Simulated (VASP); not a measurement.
# BePd (Pm-3m) in VASP: a series of runs

Aim: see how the results for BePd move with the level of theory and the settings. Levels: LDA, r2SCAN, PBE. Tasks: single point.

All numbers are computed with VASP 6.6.1; they aren't measurements. Logs are shortened: lines on timing, memory, paths and dates and some standing lists are left out, and cuts for length are marked.

### 1 The structure

It takes space group Pm-3m (No. 221, cubic). The conventional cell has a = 2.813 Å, b = 2.813 Å, c = 2.813 Å, α = 90.00°, β = 90.00°, γ = 90.00°. Around Be (site symmetry m-3m) lie 8 Pd at 2.44 Å. Pd (site symmetry m-3m) has 8 Be at 2.44 Å as nearest neighbours.

### 2 Single point, LDA (functional lda, volume scaled by 1.04)

Input file INCAR:

```
ALGO = Fast
EDIFF = 1E-6
ENCUT = 520
ISIF = 2
ISMEAR = -1
LASPH = True
LCHARG = False
LREAL = False
LWAVE = False
NBANDS = 13
NELM = 100
PREC = Accurate
SIGMA = 0.03
```

Input file KPOINTS:

```
k-points
0
Gamma
  14 14 14
```

Input file POSCAR:

```
BePd
1.0
    2.8500174030      0.0000000000      0.0000000000
    0.0000000000      2.8500174030      0.0000000000
    0.0000000000      0.0000000000      2.8500174030
Be Pd
1 1
Direct
    0.0000000000      0.0000000000      0.0000000000
    0.5000000000      0.5000000000      0.5000000000
```

Potentials or basis: VASP PAW LDA potentials, release 64 (Be, Pd).

Launch:

```
$ cat potpaw_LDA.64/Be/POTCAR potpaw_LDA.64/Pd/POTCAR > POTCAR
$ mpirun -np 1 vasp_std > vasp.out
```

OUTCAR:

```text
EDIFF = 1E-6
   ENCUT = 520
   ISIF = 2
   ISMEAR = -1
   LASPH = True
   LREAL = False
   NELM = 100
   PREC = Accurate

 ion  position               nearest neighbor table
   1  0.000  0.000  0.000-   2 2.47   2 2.47   2 2.47   2 2.47   2 2.47   2 2.47   2 2.47   2 2.47

   2  0.500  0.500  0.500-   1 2.47   1 2.47   1 2.47   1 2.47   1 2.47   1 2.47   1 2.47   1 2.47

  LATTYP: Found a simple cubic cell.
 ALAT       =     2.8500174030

  Lattice vectors:

 A1 = (   2.8500174030,   0.0000000000,   0.0000000000)
 A2 = (   0.0000000000,   2.8500174030,   0.0000000000)
 A3 = (   0.0000000000,   0.0000000000,   2.8500174030)

Analysis of symmetry for initial positions (statically):
=====================================================================
 Subroutine PRICEL returns:
 Original cell was already a primitive cell.

 Routine SETGRP: Setting up the symmetry group for a
 simple cubic supercell.

 Subroutine GETGRP returns: Found 48 space group operations
 (whereof 48 operations were pure point group operations)
 out of a pool of 48 trial point group operations.

The static configuration has the point symmetry O_h .

Analysis of symmetry for dynamics (positions and initial velocities):
=====================================================================
 Subroutine PRICEL returns:
 Original cell was already a primitive cell.

 Routine SETGRP: Setting up the symmetry group for a
 simple cubic supercell.

 Subroutine GETGRP returns: Found 48 space group operations
 (whereof 48 operations were pure point group operations)
 out of a pool of 48 trial point group operations.

The dynamic configuration has the point symmetry O_h .

 Subroutine INISYM returns: Found 48 space group operations
 (whereof 48 operations are pure point group operations),
 and found     1 'primitive' translations

----------------------------------------------------------------------------------------

                                     Primitive cell

  volume of cell :      23.1495

  direct lattice vectors                    reciprocal lattice vectors
     2.850017403  0.000000000  0.000000000     0.350875050  0.000000000  0.000000000
     0.000000000  2.850017403  0.000000000     0.000000000  0.350875050  0.000000000
     0.000000000  0.000000000  2.850017403     0.000000000  0.000000000  0.350875050

  length of vectors
     2.850017403  2.850017403  2.850017403     0.350875050  0.350875050  0.350875050

  position of ions in fractional coordinates (direct lattice)
     0.000000000  0.000000000  0.000000000
     0.500000000  0.500000000  0.500000000

  ion indices of the primitive-cell ions
   primitive index   ion index
                 1           1
                 2           2

----------------------------------------------------------------------------------------

 KPOINTS: k-points

Automatic generation of k-mesh.
 Grid dimensions read from file:
 generate k-points for:   14   14   14

 Generating k-lattice:

  Cartesian coordinates                     Fractional coordinates (reciprocal lattice)
     0.025062504  0.000000000  0.000000000     0.071428571  0.000000000  0.000000000
     0.000000000  0.025062504  0.000000000     0.000000000  0.071428571  0.000000000
     0.000000000  0.000000000  0.025062504     0.000000000  0.000000000  0.071428571

  Length of vectors
     0.025062504  0.025062504  0.025062504

  Shift w.r.t. Gamma in fractional coordinates (k-lattice)
     0.000000000  0.000000000  0.000000000

 Subroutine IBZKPT returns following result:
 ===========================================

 Found    120 irreducible k-points:

 Following reciprocal coordinates:
            Coordinates               Weight
  0.000000  0.000000  0.000000      1.000000
  0.071429  0.000000  0.000000      6.000000
  0.142857  0.000000  0.000000      6.000000
  0.214286  0.000000  0.000000      6.000000
  0.285714  0.000000  0.000000      6.000000
  0.357143  0.000000  0.000000      6.000000
[... 16 lines left out ...]
  0.285714  0.214286  0.000000     24.000000
  0.357143  0.214286  0.000000     24.000000
 [... further k-points ...]
   k-points           NKPTS =    120   k-points in BZ     NKDIM =    120   number of bands    NBANDS=     13
   number of dos      NEDOS =    301   number of ions     NIONS =      2
   total plane-waves  NPLWV =  13824
   dimension x,y,z NGX =    24 NGY =   24 NGZ =   24
   dimension x,y,z NGXF=    48 NGYF=   48 NGZF=   48
   ions per type =               1   1
   NGX,Y,Z   is equivalent  to a cutoff of  14.00, 14.00, 14.00 a.u.
   NGXF,Y,Z  is equivalent  to a cutoff of  28.00, 28.00, 28.00 a.u.
 SYSTEM =  unknown system
   PREC   = accura    normal or accurate (medium, high low for compatibility)
   ISTART =      0    job   : 0-new  1-cont  2-samecut
   ICHARG =      2    charge: 1-file 2-atom 10-const
   ISPIN  =      1    spin polarized calculation?
   LNONCOLLINEAR =      F non collinear calculations
   LSORBIT =      F    spin-orbit coupling
   LASPH  =      T    aspherical Exc in radial PAW
   ENCUT  =  520.0 eV  38.22 Ry    6.18 a.u.   5.30  5.30  5.30*2*pi/ulx,y,z
   NELM   =    100;   NELMIN=  2; NELMDL= -5     # of ELM steps
   EDIFF  = 0.1E-05   stopping-criterion for ELM
   LREAL  =      F    real-space projection
   EDIFFG = 0.1E-04   stopping-criterion for IOM
   NSW    =      0    number of steps for IOM
   IBRION =     -1    ionic relax: 0-MD 1-quasi-New 2-CG
   NFREE  =      0    steps in history (QN), initial steepest desc. (CG)
   ISIF   =      2    stress and relaxation
   ISYM   =      2    0-nonsym 1-usesym 2-fastsym
   POTIM  = 0.5000    time-step for ionic-motion
   TEBEG  =    0.0;   TEEND  =   0.0 temperature during run
   PSTRESS=    0.0 pullay stress
   NELECT =      12.0000    total number of electrons
   NUPDOWN=      -1.0000    fix difference up-down
   EMIN   =  10.00;   EMAX   =-10.00  energy-range for DOS
   EFERMI =   0.00;   METHOD = LEGACY
   ISMEAR =    -1;   SIGMA  =   0.03  broadening in eV -4-tet -1-fermi 0-gaus
   EFERMI_NEDOS =   21; number of points for ismear=-14 and -15
   IALGO  =     68    algorithm
   IMIX   =      4    mixing-type and parameters
     AMIX     =   0.40;   BMIX     =  1.00
     AMIX_MAG =   1.60;   BMIX_MAG =  1.00
  volume/ion in A,a.u.               =      11.57        78.11
  Fermi-wavevector in a.u.,A,eV,Ry     =   1.315087  2.485154 23.530639  1.729453
  Thomas-Fermi vector in A             =   2.445294
   LORBIT       =      0    0 simple, 1 ext, 2 COOP (PROOUT), +10 PAW based schemes
   GGA     = CA    functional components
   LHFCALC =     F    Hartree Fock is set to
   AEXX    =    0.0000 exact exchange contribution
   IVDW    =     0    specifies the selected vdW correction
   LEPSILON=     F    determine dielectric tensor
   LRPA    =     F    only Hartree local field effects (RPA)
 non-spin polarized calculation
 RMM-DIIS sequential band-by-band and
  energy-cutoff  :      520.00
  volume of cell :       23.15
 maximum number of plane-waves:       640
 NGX is ok and might be reduce to    24
   NGX = 11   NGY = 11   NGZ = 11

 number of electron      11.9999996 magnetization

 Free energy of the ion-electron system (eV)
  ---------------------------------------------------
  ext. energy  EPLUGINS =         0.00000000
  ---------------------------------------------------
  free energy    TOTEN  =       -11.87462657 eV

  energy without entropy =      -11.87171370  energy(sigma->0) =      -11.87317013

 E-fermi :   9.1058     XC(G=0): -12.3813

 val. band max:        9.1028198951   @ k =   0.4286   0.3571   0.0000
 cond. band min:       9.1080347706   @ k =   0.5000   0.1429   0.1429
 fundamental gap:      0.0052148755
 Fermi energy:         9.1057996316

 k-point     1 :       0.0000    0.0000    0.0000
  band No.  band energies     occupation
      1      -0.2121      2.00000
      2       3.7972      2.00000
      3       3.7972      2.00000
      4       6.8764      2.00000
      5       6.8764      2.00000
      6       6.8764      2.00000
      7      14.3608      0.00000
      8      14.3608      0.00000
      9      14.3608      0.00000
     10      23.2281      0.00000
     11      23.2281      0.00000
     12      25.1878      0.00000
     13      32.3465      0.00000

 k-point     2 :       0.0714    0.0000    0.0000
  band No.  band energies     occupation
      1      -0.1167      2.00000
      2       3.8183      2.00000
      3       3.8455      2.00000
      4       6.7841      2.00000
      5       6.7841      2.00000
      6       6.8829      2.00000
      7      13.9905      0.00000
      8      14.5397      0.00000
      9      14.5397      0.00000
     10      23.0794      0.00000
     11      23.5737      0.00000
     12      25.2599      0.00000
     13      31.9995      0.00000

 k-point     3 :       0.1429    0.0000    0.0000
  band No.  band energies     occupation
      1       0.1607      2.00000
      2       3.8779      2.00000
      3       3.9822      2.00000
      4       6.5412      2.00000
      5       6.5412      2.00000
      6       6.9011      2.00000
      7      13.0778      0.00000
      8      15.0422      0.00000
      9      15.0422      0.00000
     10      22.6749      0.00000
     11      24.1169      0.00000
     12      25.7172      0.00000
     13      30.4113      0.00000

 k-point     4 :       0.2143    0.0000    0.0000
  band No.  band energies     occupation
      1       0.5937      2.00000
      2       3.9659      2.00000
      3       4.1816      2.00000
      4       6.2233      2.00000
      5       6.2233      2.00000
      6       6.9276      2.00000
      7      11.9528      0.00000
      8      15.7906      0.00000
      9      15.7906      0.00000
     10      22.1191      0.00000
     11      24.2492      0.00000
     12      26.5591      0.00000
     13      28.5794      0.00000

 k-point     5 :       0.2857    0.0000    0.0000
  band No.  band energies     occupation
      1       1.1351      2.00000
      2       4.0662      2.00000
      3       4.3971      2.00000
      4       5.9058      2.00000
      5       5.9058      2.00000
      6       6.9572      2.00000
      7      10.8459      0.00000
      8      16.6994      0.00000
      9      16.6994      0.00000
     10      21.5367      0.00000
     11      24.2105      0.00000
     12      26.7502      0.00000
     13      26.8138      0.00000
[... 257 lines left out ...]
 k-point    22 :       0.2143    0.2143    0.0000
  band No.  band energies     occupation
      1       1.3719      2.00000
      2       4.1565      2.00000
      3       4.5491      2.00000
      4       5.6295      2.00000
      5       6.2145      2.00000
      6       6.4926      2.00000
      7      12.0273      0.00000
      8      14.2769      0.00000
      9      16.7769      0.00000
     10      21.8882      0.00000
     11      24.7354      0.00000
     12      26.6587      0.00000
     13      27.7026      0.00000

 k-point    23 :       0.2857    0.2143    0.0000
  band No.  band energies     occupation
      1       1.8796      2.00000
      2       4.1517      2.00000
      3       4.7534      2.00000
      4       5.5436      2.00000
      5       6.0199      2.00000
      6       6.4700      2.00000
      7      11.2000      0.00000
      8      14.6336      0.00000
      9      17.3513      0.00000
     10      20.8986      0.00000
     11      24.3317      0.00000
     12      26.7361      0.00000
     13      27.1061      0.00000

 k-point    24 :       0.3571    0.2143    0.0000
  band No.  band energies     occupation
      1       2.4165      2.00000
      2       4.0208      2.00000
      3       4.7913      2.00000
      4       5.8042      2.00000
      5       5.8388      2.00000
      6       6.5079      2.00000
      7      10.2124      0.00000
      8      15.3150      0.00000
      9      17.8963      0.00000
     10      19.8407      0.00000
     11      23.8808      0.00000
     12      26.2333      0.00000
     13      26.4119      0.00000

 [... further k-points ...]
[... 5 lines left out ...]
  --------------------------------------------------------------------------------------
  -------------------------------------------------------------------------------------
  Total       -1.9649901     -1.9649901     -1.9649901     -0.0000000     -0.0000000     -0.0000000
  in kB     -135.9967138   -135.9967138   -135.9967138     -0.0000000     -0.0000000     -0.0000000
  external PRESSURE =    -135.9967138 kB  Pullay stress =       0.0000000 kB

 VOLUME and BASIS-vectors are now :
 -----------------------------------------------------------------------------
  energy-cutoff  :      520.00
  volume of cell :       23.15
      direct lattice vectors                 reciprocal lattice vectors
     2.850017403  0.000000000  0.000000000     0.350875050  0.000000000  0.000000000
     0.000000000  2.850017403  0.000000000     0.000000000  0.350875050  0.000000000
     0.000000000  0.000000000  2.850017403     0.000000000  0.000000000  0.350875050

 POSITION                                       TOTAL-FORCE (eV/Angst)
 -----------------------------------------------------------------------------------
      0.00000      0.00000      0.00000         0.000000      0.000000      0.000000
      1.42501      1.42501      1.42501         0.000000      0.000000      0.000000
 -----------------------------------------------------------------------------------
    total drift:                                0.000000     -0.000000     -0.000000

  FREE ENERGIE OF THE ION-ELECTRON SYSTEM (eV)
  ---------------------------------------------------
  free  energy   TOTEN  =       -11.8746265660 eV

  energy  without entropy=      -11.8717137006  energy(sigma->0) =      -11.87317013
```

Wall time 11 s (1 thread of Intel Xeon 6975P-C (Granite Rapids), shared host); peak memory 0.15 GiB.

Results:

```
Free energy            : -11.8746 eV
Pressure               : -13.6 GPa
Band gap on the k mesh : none (metal or under the smearing width)
```

(Part 1 of 2 ends here.)
